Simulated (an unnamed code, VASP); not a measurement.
# MoSe2 in two plane-wave programs, part 2 of 2

Wanted: the spread between two codes on one cell, functional and k mesh. The cell is taken from a series of runs on this material, whose earlier steps may have relaxed, scaled, displaced or heated it; both programs get it as it stands.

VASP 6.6.1 and the unnamed code.

So far: The starting structure; VASP: zone-centre phonons, PBE with D3(BJ).

## 3. The unnamed code: zone-centre phonons, PBE with D3(BJ)

Level of this step: the unnamed code beside VASP: Kohn-Sham DFT, plane waves, PBE with D3(BJ) (unnamed code).

The unnamed code runs on its PAW soft_1 files.

The same cell, functional and mesh now go to the unnamed code, which takes its cutoff from its data sets.

Input file input.yaml:

```yaml
crystal:
  lattice:
    - [3.3017186739, 0.0, 0.0]
    - [-1.6508593369, 2.8593722477, 0.0]
    - [0.0, 0.0, 13.2925524454]
  atoms:
    - { symbol: Se, position: [0.3333333333, 0.6666666667, 0.6242676333] }
    - { symbol: Se, position: [0.6666666667, 0.3333333333, 0.1242676333] }
    - { symbol: Se, position: [0.3333333333, 0.6666666667, 0.8757323667] }
    - { symbol: Se, position: [0.6666666667, 0.3333333333, 0.3757323667] }
    - { symbol: Mo, position: [0.3333333333, 0.6666666667, 0.25] }
    - { symbol: Mo, position: [0.6666666667, 0.3333333333, 0.75] }
kpoints:
  mp_grid: { grid: [12, 12, 3] }
hamiltonian:
  xc: pbe
  dispersion: d3bj
  pseudopotentials: { kind: paw, paw: { folder: soft_1 } }
scf:
  occupations: { method: fixed }
output:
  eigenvalues: true
phonons:
  method: dfpt
  dielectric: true
  rigid_motions: translations
```

Run with:

```bash
> dft run input.yaml --threads 4 --pin off --max-ram 16384MiB --backend cpu --events-out ev --progress --plain --runs-dir out
```

Numbers of over 12 decimals in the logs are rounded to 6 here.

The program printed:

```text
Engine: dft, x86_64-unknown-linux-gnu
Pseudopotentials: kind: paw
Pseudopotential: Se, paw, valence charge 16, recommended cutoff 420 eV (normal), soft_1/Se.paw
Pseudopotential: Mo, paw, valence charge 14, recommended cutoff 420 eV (normal), soft_1/Mo.paw
Functional definition: PBE
  parameter kappa = 0.804
  parameter beta = 0.066725
  exchange = pbe_x(kappa = kappa, mu = beta*pi^2/3)
  correlation = pbe_c(beta = beta)
Crystal: 6 atoms, lattice volume = 125.493 Å³
Basis set: ecut = 420 eV, 2517 PW (Γ), exchange–correlation on 48×48×180 points (8 copies of the dense FFT grid, shifted against one another)
Bands: 56, of which v1, the nominal top of the filled ones, is band 46 counted from 1 (45 counted from 0)
Symmetry: 24 space group operations
k-points: 121 of 432 (irreducible under 2 space group operations, time reversal used)
Non-local potential: Se, projectors of the file, l = 0: 2, l = 1: 2, l = 2: 3, l = 3: 1
Non-local potential: Mo, projectors of the file, l = 0: 3, l = 1: 2, l = 2: 2, l = 3: 1
PAW form: soft (Blöchl's): semilocal exchange-correlation on the pseudo side does not see the compensation charge
PAW one-centre angular grid: Se, 590 points (default); XC on 64 Gauss nodes
PAW one-centre angular grid: Mo, 590 points (default); XC on 64 Gauss nodes
Initial density: superposition of atomic densities (chi_scale 0.1, normalization cell, long waves kept (reshape's long-wave potential 0.10 eV rms))
Initial wavefunctions: pseudopotential atomic-orbital guess
Functional: x = pbe(κ = 0.804, μ = 0.219515), c = pbe(β = 0.066725)
SCF iter   1: F=—  HF=-31796.600704 eV  |F-HF|=—  |Δ(HF+E_count)|=         —  Δρ=4.11e-2  dr2=5.41e0  ethr=3.10e-3  ⟨swp⟩=4.9  Hψ=20820  notcnv=0  defer=784
preconditioner: auto → Resta (q_TF=auto, 2.591 Å⁻¹)  ε∞=6.3  [insulator: Δε(μ)=0.812 eV  Ē_g=8.636 eV  n_scr=40 (ndim 8)  ℏωp=19.9 eV  f_vac=0.035  ε∞_Penn≈6.3]
SCF iter   2: F=—  HF=-31795.639446 eV  |F-HF|=—  |Δ(HF+E_count)|=   9.61e-1  Δρ=2.56e-2  dr2=1.46e0  ethr=3.10e-3  ⟨swp⟩=2.0  Hψ=9070  notcnv=0  defer=593
SCF iter   3: F=—  HF=-31795.308853 eV  |F-HF|=—  |Δ(HF+E_count)|=   3.31e-1  Δρ=1.29e-2  dr2=6.25e-1  ethr=1.58e-3  ⟨swp⟩=2.6  Hψ=10117  notcnv=0  defer=492
SCF iter   4: F=—  HF=-31795.232723 eV  |F-HF|=—  |Δ(HF+E_count)|=   7.61e-2  Δρ=3.58e-3  dr2=2.09e-2  ethr=6.79e-4  ⟨swp⟩=2.0  Hψ=7860  notcnv=0  defer=913
SCF iter   5: F=—  HF=-31795.234663 eV  |F-HF|=—  |Δ(HF+E_count)|=   1.94e-3  Δρ=8.59e-4  dr2=2.82e-3  ethr=2.28e-5  ⟨swp⟩=2.0  Hψ=9741  notcnv=0  defer=968
SCF iter   6: F=—  HF=-31795.235626 eV  |F-HF|=—  |Δ(HF+E_count)|=   9.63e-4  Δρ=2.63e-4  dr2=1.31e-4  ethr=3.07e-6  ⟨swp⟩=2.0  Hψ=8808  notcnv=0  defer=968
SCF iter   7: F=—  HF=-31795.235764 eV  |F-HF|=—  |Δ(HF+E_count)|=   1.38e-4  Δρ=8.77e-5  dr2=8.91e-6  ethr=1.42e-7  ⟨swp⟩=2.0  Hψ=9066  notcnv=0  defer=352
SCF iter   8: F=—  HF=-31795.235785 eV  |F-HF|=—  |Δ(HF+E_count)|=   2.06e-5  Δρ=2.12e-5  dr2=6.23e-7  ethr=9.68e-9  ⟨swp⟩=2.0  Hψ=11851  notcnv=0  defer=242
SCF iter   9: F=—  HF=-31795.235779 eV  |F-HF|=—  |Δ(HF+E_count)|=   5.64e-6  Δρ=9.42e-6  dr2=7.82e-8  ethr=6.77e-10  ⟨swp⟩=2.1  Hψ=11877  notcnv=0  defer=242
SCF iter  10: F=—  HF=-31795.235779 eV  |F-HF|=—  |Δ(HF+E_count)|=   1.48e-7  Δρ=3.20e-6  dr2=1.13e-8  ethr=8.49e-11  ⟨swp⟩=2.0  Hψ=11863  notcnv=0  defer=242
SCF iter  11: F=—  HF=-31795.235779 eV  |F-HF|=—  |Δ(HF+E_count)|=   3.53e-8  Δρ=7.97e-7  dr2=6.87e-10  ethr=1.23e-11  ⟨swp⟩=3.1  Hψ=13573  notcnv=0  defer=242
SCF iter  12: F=—  HF=-31795.235779 eV  |F-HF|=—  |Δ(HF+E_count)|=   1.03e-9  Δρ=2.79e-7  dr2=1.95e-10  ethr=1.00e-12  ⟨swp⟩=14.6  Hψ=40290  notcnv=0
SCF iter  13: F=-31795.235779 eV  HF=-31795.235779 eV  |F-HF|=8.00e-11  |Δ(HF+E_count)|=  5.09e-11  Δρ=1.82e-7  dr2=9.54e-11  ethr=1.00e-12  ⟨swp⟩=6.0  Hψ=30983  notcnv=0
SCF 1 converged in 13 iterations: F = -31795.235779 eV  dr2 = 9.54e-11
  greatest PAW one-centre occupation: 1.000 electrons in one spin orbital (limit 2), on the Se atom at site 2 (counted from 0), in its partial waves of l = 2
NSCF: frozen V_eff on 4 k-points
DFPT response loops at Γ: preconditioner auto → Resta (q_TF=auto, 2.591 Å⁻¹)  ε∞=7.8 (no band partly filled); β = 1.00, the filter's whole step (`scf.mixing.beta` (0.50) is not read by the response loops at its default; to damp them type it under 1.00, their step now; it binds the ground state too); Broyden in place of MSR1
── the response to a field inside a basis, on 12×12×4 k-points: an SCF that follows is theirs, and a resumed run solves both again ──
Bands: 47, of which v1, the nominal top of the filled ones, is band 46 counted from 1 (45 counted from 0)
k-points: 84 of 576 (irreducible under 8 space group operations)
Initial density: handed on by an earlier stage of this run
Initial wavefunctions: pseudopotential atomic-orbital guess (no wavefunctions were taken with the density)
Eigensolver: Dense (84 Hₖ)
SCF iter   1: F=—  HF=-31795.000685 eV  |F-HF|=—  |Δ(HF+E_count)|=         —  Δρ=5.05e-4  dr2=1.11e-4  ethr=1.00e-1
preconditioner: auto → Resta (q_TF=auto, 2.591 Å⁻¹)  ε∞=9.8  [insulator: Δε(μ)=1.034 eV  Ē_g=6.702 eV  n_scr=40 (ndim 8)  ℏωp=19.9 eV  f_vac=0.076  ε∞_Penn≈9.8]
SCF iter   2: F=—  HF=-31795.000756 eV  |F-HF|=—  |Δ(HF+E_count)|=   7.14e-5  Δρ=2.93e-4  dr2=4.25e-5  ethr=1.21e-7
SCF iter   3: F=—  HF=-31795.000794 eV  |F-HF|=—  |Δ(HF+E_count)|=   3.76e-5  Δρ=6.08e-5  dr2=8.12e-6  ethr=4.62e-8
SCF iter   4: F=—  HF=-31795.000793 eV  |F-HF|=—  |Δ(HF+E_count)|=   7.96e-7  Δρ=2.40e-5  dr2=1.06e-6  ethr=8.82e-9
SCF iter   5: F=-31795.000793 eV  HF=-31795.000793 eV  |F-HF|=1.97e-8  |Δ(HF+E_count)|=   4.45e-7  Δρ=7.53e-6  dr2=9.21e-8  ethr=1.15e-9
SCF 1 converged in 5 iterations: F = -31795.000793 eV  dr2 = 9.21e-8
  greatest PAW one-centre occupation: 1.000 electrons in one spin orbital (limit 2), on the Se atom at site 3 (counted from 0), in its partial waves of l = 2
DFPT response loops at Γ: preconditioner auto → Resta (q_TF=auto, 2.591 Å⁻¹)  ε∞=7.6 (no band partly filled); β = 1.00, the filter's whole step (`scf.mixing.beta` (0.50) is not read by the response loops at its default; to damp them type it under 1.00, their step now; it binds the ground state too); Broyden in place of MSR1
SCF converged after 13 iterations
Free energy (F): -31795.235779 eV
Harris-Foulkes:  -31795.235779 eV  (|F-HF|=8.00e-11)
Internal energy: -31795.235779 eV  (E = F + TS)
E sigma→0 (E₀):  -31795.235779 eV
Fermi energy:    11.385354 eV
--- Per-component energies (eV) ---
  E_band       = -1713.414029
  E_kinetic    = 1287.906025
  E_local      = -13205.293761  (includes V_loc(G=0)·N_el)
  E_nonlocal   = -1119.693890
  E_hartree    = 6598.868512
  E_xc         = -694.058101
  E_vxc        = -802.641566  (∫ρ·V_xc dr)
  E_paw        = -14943.803834  (= ΣΔE_a)
  E_vpaw       = -1071.426056  (= ΣTr[D̂ρ^β])
  E_aug_tail   = -0.001434  (compensation charges beyond the density's cutoff)
  E_ewald      = -9716.447291
  E_disp       = -2.712005  (pairwise vdW)
  E_smearing   = -0.000000  (= −TS)
  E_closure    = 0.000000  (closes the sum)
  Σ components = -31795.235779   (vs F -31795.235779, Δ=0.00e0)
--- Band table (eV; the first three rows and the last of 121) ---
  k-point 0: bands = [... 42 lower, 9.9933, 10.4339, 10.4613, 11.3854, 13.9470, 13.9470, 13.9967, 13.9967, ... 6 higher]
  k-point 1: bands = [... 42 lower, 9.9852, 9.9852, 11.0180, 11.3038, 13.9538, 13.9538, 13.9759, 13.9759, ... 6 higher]
  k-point 2: bands = [... 42 lower, 9.9943, 10.4519, 10.6980, 11.2508, 13.7136, 13.7418, 13.7826, 13.8990, ... 6 higher]
  k-point 120: bands = [... 42 lower, 9.3489, 9.4922, 10.6649, 10.7173, 12.7934, 13.0493, 13.4305, 13.4592, ... 6 higher]
--- Phonons (Γ-DFPT): 4 representative perturbations + reference, on 121 of 432 k-points (Σ response iterations 14) ---
  k mesh reduced under 2 symmetry operations, with k and −k counted as one. Each operation leaves every solved perturbation unchanged. A smaller set is not considered because the run solves the response to a homogeneous field
  ASR residual: 1.373e-4 → 0.000e0 eV/Å²; symmetrization residual: 7.999e-5 eV/Å²
  pairwise dispersion correction: d3bj (s6 = 1.0, s8 = 0.7875, a1 = 0.4289, a2_bohr = 4.4407), with the weights of each atom's references fixed at the reference crystal's, and the forces and stress that the weights' published response gives there kept as a pressure on the atom's counted neighbours (hamiltonian.dispersion)
  ASR residual per site (eV/Å²): 1.37e-4 1.37e-4 1.37e-4 1.37e-4 1.21e-4 1.21e-4
  Γ frequencies (cm⁻¹): 0.00 0.00 0.00 20.49 20.49 30.10 163.34 163.34 164.35 164.35 235.63 238.25 279.07 279.07 279.12 279.12 343.24 345.74
  ε∞ (high-frequency dielectric tensor):
       16.361871    -0.000000    -0.000000
       -0.000000    16.361871     0.000000
       -0.000000     0.000000     6.987001
  ε⁰ (static dielectric tensor: ions relaxed, cell fixed):
       16.887957    -0.000000    -0.000000
       -0.000000    16.887957    -0.000000
       -0.000000    -0.000000     7.064547
  ε⁰ − ε∞ (ionic part):
        0.526086    -0.000000    -0.000000
       -0.000000     0.526086    -0.000000
       -0.000000    -0.000000     0.077546
  softest optical mode at Γ: 20.49 cm⁻¹; the repairs (sum rule, projections) moved no ω² at Γ by more than (2.33 cm⁻¹)²
  Born effective charges Z* (e; rows j = field, columns β = displacement):
    site 0:
         0.88313   -0.00000   -0.00000
        -0.00000    0.88313    0.00000
        -0.00000    0.00000    0.41694
    site 1:
         0.88313   -0.00000    0.00000
        -0.00000    0.88313   -0.00000
         0.00000   -0.00000    0.41694
    site 2:
         0.88313   -0.00000    0.00000
        -0.00000    0.88313   -0.00000
         0.00000   -0.00000    0.41694
    site 3:
         0.88313   -0.00000   -0.00000
        -0.00000    0.88313    0.00000
        -0.00000    0.00000    0.41694
    site 4:
        -1.76626    0.00000    0.00000
         0.00000   -1.76626    0.00000
        -0.00000   -0.00000   -0.83388
    site 5:
[...]
Z* charge neutrality: 3.114e-2 e pre-enforcement
  solved inside a basis spanned on kpoints, on 12×12×4 k-points, its susceptibility summed on 16×16×4: ε∞ is read to err by 9.9e-2, Z* by 2.6e-2 e (field_mesh: kpoints solves on kpoints); Z* is corrected for what the basis lacks
  optical modes at Γ without the LO–TO term, one row a degenerate level:
      ω (cm⁻¹)  modes    IR ((D/Å)²/amu)
[...]
optical modes at Γ + LO–TO along q̂ = [1.0000, 0.0000, 0.0000]:
      ω (cm⁻¹)  modes    IR ((D/Å)²/amu)
[...]
optical modes at Γ + LO–TO along q̂ = [0.0000, 1.0000, 0.0000]:
      ω (cm⁻¹)  modes    IR ((D/Å)²/amu)
[...]
optical modes at Γ + LO–TO along q̂ = [0.0000, 0.0000, 1.0000]:
      ω (cm⁻¹)  modes    IR ((D/Å)²/amu)
[...]
163.34      2             0.0000
        164.35      2             0.0000
        235.63      1             0.0000
        238.25      1             0.0000
        279.07      2             0.0000
        279.12      2             4.8232
        345.14      1             0.5375
        345.74      1             0.0000
```

It took 2.9 min on 4 threads of Intel Xeon Platinum 8488C (Sapphire Rapids), shared host; peak memory 3.3 GiB.

## 4. Differences

Known differences besides the potentials themselves: fixed occupations in the unnamed code, narrow Gaussian smearing in VASP; the data sets hold 92 valence electrons in the unnamed code (on its PAW soft_1 files) and 52 in VASP; the cutoff is 420 eV in the unnamed code and 500 eV in VASP; the unnamed code takes the dispersion share of the force constants at frozen C6 weights, VASP differentiates the full forces; VASP uses finite displacements, the unnamed code perturbation theory. Total energies have different zeros and are not compared.

Both answers:

```csv
quantity,unnamed code,VASP,difference
optical mode 1 to 2 (cm⁻¹),20.5,21.1,-0.6
optical mode 3 (cm⁻¹),30.1,30.1,0.0
optical mode 4 to 5 (cm⁻¹),163.3,163.6,-0.16 %
optical mode 6 to 7 (cm⁻¹),164.3,164.6,-0.16 %
optical mode 8 (cm⁻¹),235.6,236.4,-0.33 %
optical mode 9 (cm⁻¹),238.2,239.0,-0.32 %
optical mode 10 to 13 (cm⁻¹),279.1,279.5,-0.16 %
optical mode 14 (cm⁻¹),343.2,344.3,-0.30 %
optical mode 15 (cm⁻¹),345.7,346.8,-0.31 %
```

Modes are paired by rising frequency, not by their patterns, so a pair may set unlike modes beside each other; they are those without the splitting of longitudinal modes.

## 5. Results

| Property | Result |
| --- | --- |
| r.m.s. difference of the optical zone-centre modes, each program's sorted by frequency (zone-centre phonons, PBE with D3(BJ)) | 0.59 cm⁻¹ |

In words: The r.m.s. difference of the optical zone-centre modes, each program's sorted by frequency is 0.59 cm⁻¹ (zone-centre phonons, PBE with D3(BJ)). The data sets hold unlike numbers of valence electrons (92 in the unnamed code and 52 in VASP), so part of the differences may come from the potentials. How closely two codes agree says nothing of how well the functional describes the real material.

[Lines on the potential files, build, host, timing and source positions are cut from VASP's logs without a mark.]

[Logs are printed without paths, hosts, clocks, repeated set-up lines and the standing remarks that a program may print on its own settings, such as how far it seeks lower states.]

[Hosts, paths, dates, database ids (printed as entryN), source tags and the programs' standing remarks are cut or masked in the printed files.]

[VASP runs that did not converge can be left out without a line of their own.]
